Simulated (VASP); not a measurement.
# ZrBeB (P-6m2) in VASP: a series of runs

ZrBeB is run at these levels: PBEsol; tasks: single point.

Everything below comes from runs of VASP 6.6.1. Logs are shortened: lines on timing, memory, paths and dates and some standing lists are left out, and cuts for length are marked.

## 1. The cell of the first run

The structure is hexagonal, space group P-6m2 (No. 187). Conventional cell: a = 3.531 Å, b = 3.531 Å, c = 3.589 Å, α = 90.00°, β = 90.00°, γ = 120.00°. Zr (site symmetry -6m2) has 6 Be at 2.72 Å and 6 B at 2.72 Å and 8 Zr at 3.53 to 3.59 Å within 3.6 Å. Within 2.8 Å of Be (site symmetry -6m2) lie 3 B at 2.04 Å and 6 Zr at 2.72 Å. Within 2.8 Å of B (site symmetry -6m2) lie 3 Be at 2.04 Å and 6 Zr at 2.72 Å.

## 2. Single point, PBEsol (equal strain along all axes, cell held: +4.0 %)

File INCAR:

```
SYSTEM = ZrBeB
PREC     = Accurate       ! precision mode
ENCUT    = 520            ! plane-wave cutoff, eV
EDIFF    = 1E-7           ! SCF threshold, eV
ISMEAR   = 0              ! smearing method
SIGMA    = 0.1            ! smearing width, eV
LREAL    = .FALSE.        ! projectors in reciprocal space
LASPH    = .TRUE.         ! aspherical terms in the spheres
NELM     = 60             ! most SCF steps
ALGO     = Normal         ! electronic algorithm
ISIF     = 2              ! what is computed and relaxed
LWAVE    = .FALSE.        ! write WAVECAR
LCHARG   = .FALSE.        ! write CHGCAR
GGA      = PS             ! functional
NBANDS   = 16             ! bands
```

File KPOINTS:

```
regular mesh
0
G
  15 15 12
  0 0 0
```

File POSCAR:

```
ZrBeB
1.0
    3.5308400927      0.0000000000      0.0000000000
   -1.7654200463      3.0577972169      0.0000000000
    0.0000000000      0.0000000000      3.5889860836
Zr Be B
1 1 1
Direct
    0.0000000000      0.0000000000      0.0000000000
    0.3333333333      0.6666666667      0.5000000000
    0.6666666667      0.3333333333      0.5000000000
```

Potentials or basis: VASP PAW PBE potentials, release 64 (Zr_sv, Be, B).

The run is started by

```
$ cat potpaw_PBE.64/Zr_sv/POTCAR potpaw_PBE.64/Be/POTCAR potpaw_PBE.64/B/POTCAR > POTCAR
$ mpirun -np 1 vasp_std > vasp.out
```

OUTCAR:

```text
SYSTEM = ZrBeB
   PREC = Accurate
   ENCUT = 520
   EDIFF = 1E-7
   ISMEAR = 0
   LREAL = .FALSE.
   LASPH = .TRUE.
   NELM = 60
   ISIF = 2
   GGA = PS

 ion  position               nearest neighbor table
   1  0.000  0.000  0.000-   2 2.72   3 2.72   2 2.72   3 2.72   2 2.72   2 2.72   3 2.72   3 2.72
                             3 2.72   3 2.72   2 2.72   2 2.72
   2  0.333  0.667  0.500-   3 2.04   3 2.04   3 2.04   1 2.72   1 2.72   1 2.72   1 2.72   1 2.72
                             1 2.72
   3  0.667  0.333  0.500-   2 2.04   2 2.04   2 2.04   1 2.72   1 2.72   1 2.72   1 2.72   1 2.72
                             1 2.72

  LATTYP: Found a hexagonal cell.
 ALAT       =     3.5308400927
 C/A-ratio  =     1.0164680329

  Lattice vectors:

 A1 = (   3.5308400927,   0.0000000000,   0.0000000000)
 A2 = (  -1.7654200463,   3.0577972169,   0.0000000000)
 A3 = (   0.0000000000,   0.0000000000,   3.5889860836)

Analysis of symmetry for initial positions (statically):
=====================================================================
 Subroutine PRICEL returns:
 Original cell was already a primitive cell.

 Routine SETGRP: Setting up the symmetry group for a
 hexagonal supercell.

 Subroutine GETGRP returns: Found 12 space group operations
 (whereof 12 operations were pure point group operations)
 out of a pool of 24 trial point group operations.

The static configuration has the point symmetry D_3h.

Analysis of symmetry for dynamics (positions and initial velocities):
=====================================================================
 Subroutine PRICEL returns:
 Original cell was already a primitive cell.

 Routine SETGRP: Setting up the symmetry group for a
 hexagonal supercell.

 Subroutine GETGRP returns: Found 12 space group operations
 (whereof 12 operations were pure point group operations)
 out of a pool of 24 trial point group operations.

The dynamic configuration has the point symmetry D_3h.

 Subroutine INISYM returns: Found 12 space group operations
 (whereof 12 operations are pure point group operations),
 and found     1 'primitive' translations

----------------------------------------------------------------------------------------

                                     Primitive cell

  volume of cell :      38.7488

  direct lattice vectors                    reciprocal lattice vectors
     3.530840093  0.000000000  0.000000000     0.283218717  0.163516402  0.000000000
    -1.765420046  3.057797217  0.000000000     0.000000000  0.327032805  0.000000000
     0.000000000  0.000000000  3.588986084     0.000000000  0.000000000  0.278630225

  length of vectors
[... 89 lines left out ...]
   NFREE  =      0    steps in history (QN), initial steepest desc. (CG)
   ISIF   =      2    stress and relaxation
   ISYM   =      2    0-nonsym 1-usesym 2-fastsym
   POTIM  = 0.5000    time-step for ionic-motion
   TEBEG  =    0.0;   TEEND  =   0.0 temperature during run
   PSTRESS=    0.0 pullay stress
   NELECT =      17.0000    total number of electrons
   NUPDOWN=      -1.0000    fix difference up-down
   EMIN   =  10.00;   EMAX   =-10.00  energy-range for DOS
   EFERMI =   0.00;   METHOD = LEGACY
   ISMEAR =     0;   SIGMA  =   0.10  broadening in eV -4-tet -1-fermi 0-gaus
   EFERMI_NEDOS =   21; number of points for ismear=-14 and -15
   IALGO  =     38    algorithm
   IMIX   =      4    mixing-type and parameters
     AMIX     =   0.40;   BMIX     =  1.00
     AMIX_MAG =   1.60;   BMIX_MAG =  1.00
  volume/ion in A,a.u.               =      12.92        87.16
  Fermi-wavevector in a.u.,A,eV,Ry     =   1.243956  2.350736 21.054011  1.547426
  Thomas-Fermi vector in A             =   2.378244
   LORBIT       =      0    0 simple, 1 ext, 2 COOP (PROOUT), +10 PAW based schemes
   GGA     = PS    functional components
   LHFCALC =     F    Hartree Fock is set to
   AEXX    =    0.0000 exact exchange contribution
   IVDW    =     0    specifies the selected vdW correction
   LEPSILON=     F    determine dielectric tensor
   LRPA    =     F    only Hartree local field effects (RPA)
 non-spin polarized calculation
 Gauss-broadening in eV      SIGMA  =   0.10
  energy-cutoff  :      520.00
  volume of cell :       38.75
 maximum number of plane-waves:      1070
 NGX is ok and might be reduce to    28
   NGX = 13   NGY = 13   NGZ = 13

 number of electron      17.0000000 magnetization

 Free energy of the ion-electron system (eV)
  ---------------------------------------------------
  ext. energy  EPLUGINS =         0.00000000
  ---------------------------------------------------
  free energy    TOTEN  =       -21.71539563 eV

  energy without entropy =      -21.70847237  energy(sigma->0) =      -21.71193400

 E-fermi :   6.9298     XC(G=0): -11.2541

 val. band max:        6.9287297789   @ k =   0.2667   0.1333   0.2500
 cond. band min:       6.9365480665   @ k =   0.3333   0.0667   0.0833
 fundamental gap:      0.0078182876
 Fermi energy:         6.9298359738

 k-point     1 :       0.0000    0.0000    0.0000
  band No.  band energies     occupation
      1     -41.1791      2.00000
      2     -19.1849      2.00000
      3     -19.0646      2.00000
      4     -19.0646      2.00000
      5      -1.8957      2.00000
      6       6.1727      2.00000
[... 433 lines left out ...]
      3     -19.2127      2.00000
      4     -19.1315      2.00000
      5       0.9165      2.00000
      6       2.6093      2.00000
[... 8 lines left out ...]
     15      16.6456      0.00000
     16      16.7555      0.00000

 [... further k-points ...]

------------------------ aborting loop because EDIFF is reached ----------------------------------------

  FORCE on cell =-STRESS in cart. coord.  units (eV):
  Direction    XX          YY          ZZ          XY          YZ          ZX
  --------------------------------------------------------------------------------------
  -------------------------------------------------------------------------------------
  Total       -4.1541888     -4.1541888     -3.8433200     -0.0000000      0.0000000      0.0000000
  in kB     -171.7664368   -171.7664368   -158.9127072     -0.0000000      0.0000000      0.0000000
  external PRESSURE =    -167.4818602 kB  Pullay stress =       0.0000000 kB

 VOLUME and BASIS-vectors are now :
 -----------------------------------------------------------------------------
  energy-cutoff  :      520.00
  volume of cell :       38.75
      direct lattice vectors                 reciprocal lattice vectors
     3.530840093  0.000000000  0.000000000     0.283218717  0.163516402  0.000000000
    -1.765420046  3.057797217  0.000000000     0.000000000  0.327032805  0.000000000
     0.000000000  0.000000000  3.588986084     0.000000000  0.000000000  0.278630225

 POSITION                                       TOTAL-FORCE (eV/Angst)
 -----------------------------------------------------------------------------------
      0.00000      0.00000      0.00000        -0.000000     -0.000000      0.000000
     -0.00000      2.03853      1.79449        -0.000000      0.000000      0.000000
      1.76542      1.01927      1.79449         0.000000      0.000000      0.000000
 -----------------------------------------------------------------------------------
    total drift:                               -0.000000      0.000000      0.000000

  FREE ENERGIE OF THE ION-ELECTRON SYSTEM (eV)
  ---------------------------------------------------
  free  energy   TOTEN  =       -21.7153956313 eV

  energy  without entropy=      -21.7084723720  energy(sigma->0) =      -21.71193400
```

stdout:

```text
POSCAR found type information on POSCAR ZrBeB
 POSCAR found :  3 types and       3 ions
 scaLAPACK will be used
 -----------------------------------------------------------------------------
|                                                                             |
|                                                                             |
|     You enforced a specific xc type in the INCAR file but a different       |
|     I HOPE YOU KNOW WHAT YOU ARE DOING!                                     |
|                                                                             |
 -----------------------------------------------------------------------------

 LDA part: xc-table for (Slater+PW92), standard interpolation
 POSCAR, INCAR and KPOINTS ok, starting setup
 FFT: planning ... GRIDC
 FFT: planning ... GRID_SOFT
 FFT: planning ... GRID
 WAVECAR not read
 entering main loop
```

It took 74 s on 1 thread of Intel Xeon Platinum 8488C (Sapphire Rapids), shared host; peak memory 0.25 GiB.

What came out:

* Free energy: -21.7154 eV
* Pressure: -16.7 GPa
* Band gap on the k mesh: zero (an odd number of electrons rules out a gap without spin polarisation)

Caveat: the cell differs from its parent crystal (equal strain along all axes, cell held: +4.0 %); the cell stands under tension; the PAW data sets were made with another functional, which shifts forces and pressure a little.

## 3. Single point, PBEsol (equal strain along all axes, cell held: +6.0 %)

File INCAR:

```
SYSTEM = ZrBeB
ALGO = Normal
EDIFF = 1E-6
ENCUT = 520
GGA = PS
ISIF = 2
ISMEAR = 0
LASPH = .True.
LCHARG = .False.
LREAL = .False.
LWAVE = .False.
NBANDS = 16
NELM = 100
PREC = Accurate
SIGMA = 0.1
```

File KPOINTS:

```
k-points
0
Gamma
  15 15 12
  0 0 0
```

File POSCAR:

```
ZrBeB
1.0
    3.5987408637      0.0000000000      0.0000000000
   -1.7993704318      3.1166010096      0.0000000000
    0.0000000000      0.0000000000      3.6580050468
Zr Be B
1 1 1
Direct
    0.0000000000      0.0000000000      0.0000000000
    0.3333333333      0.6666666667      0.5000000000
    0.6666666667      0.3333333333      0.5000000000
```

Potentials or basis: VASP PAW PBE potentials, release 64 (Zr_sv, Be, B).

The run is started by

```
$ cat potpaw_PBE.64/Zr_sv/POTCAR potpaw_PBE.64/Be/POTCAR potpaw_PBE.64/B/POTCAR > POTCAR
$ mpirun -np 1 vasp_std > vasp.out
```

It took 62 s on 1 thread of Intel Xeon Platinum 8488C (Sapphire Rapids), shared host; peak memory 0.26 GiB.

It converged, with:

```yaml
Free_energy: -21.4361 eV
Pressure: -22.3 GPa
Band_gap_on_the_k_mesh: zero (an odd number of electrons rules out a gap without spin polarisation)
```

Stress tensor (GPa, compression positive):
```
-22.93   0.00   0.00
  0.00 -22.93   0.00
  0.00   0.00 -21.13
```

Levels at points of the mesh, in eV from the Fermi level:
| k point | band 6 | band 7 | band 8 | band 9 | band 10 | band 11 |
| --- | --- | --- | --- | --- | --- | --- |
| (0.00, 0.00, 0.00) | -0.71 | -0.71 | -0.70 | 0.50 | 3.29 | 3.29 |
| (0.00, 0.00, 0.50) | -4.52 | 0.70 | 0.70 | 1.49 | 1.49 | 1.94 |

Caveat: the cell differs from its parent crystal (equal strain along all axes, cell held: +6.0 %); the cell stands under tension; the PAW data sets were made with another functional, which shifts forces and pressure a little.
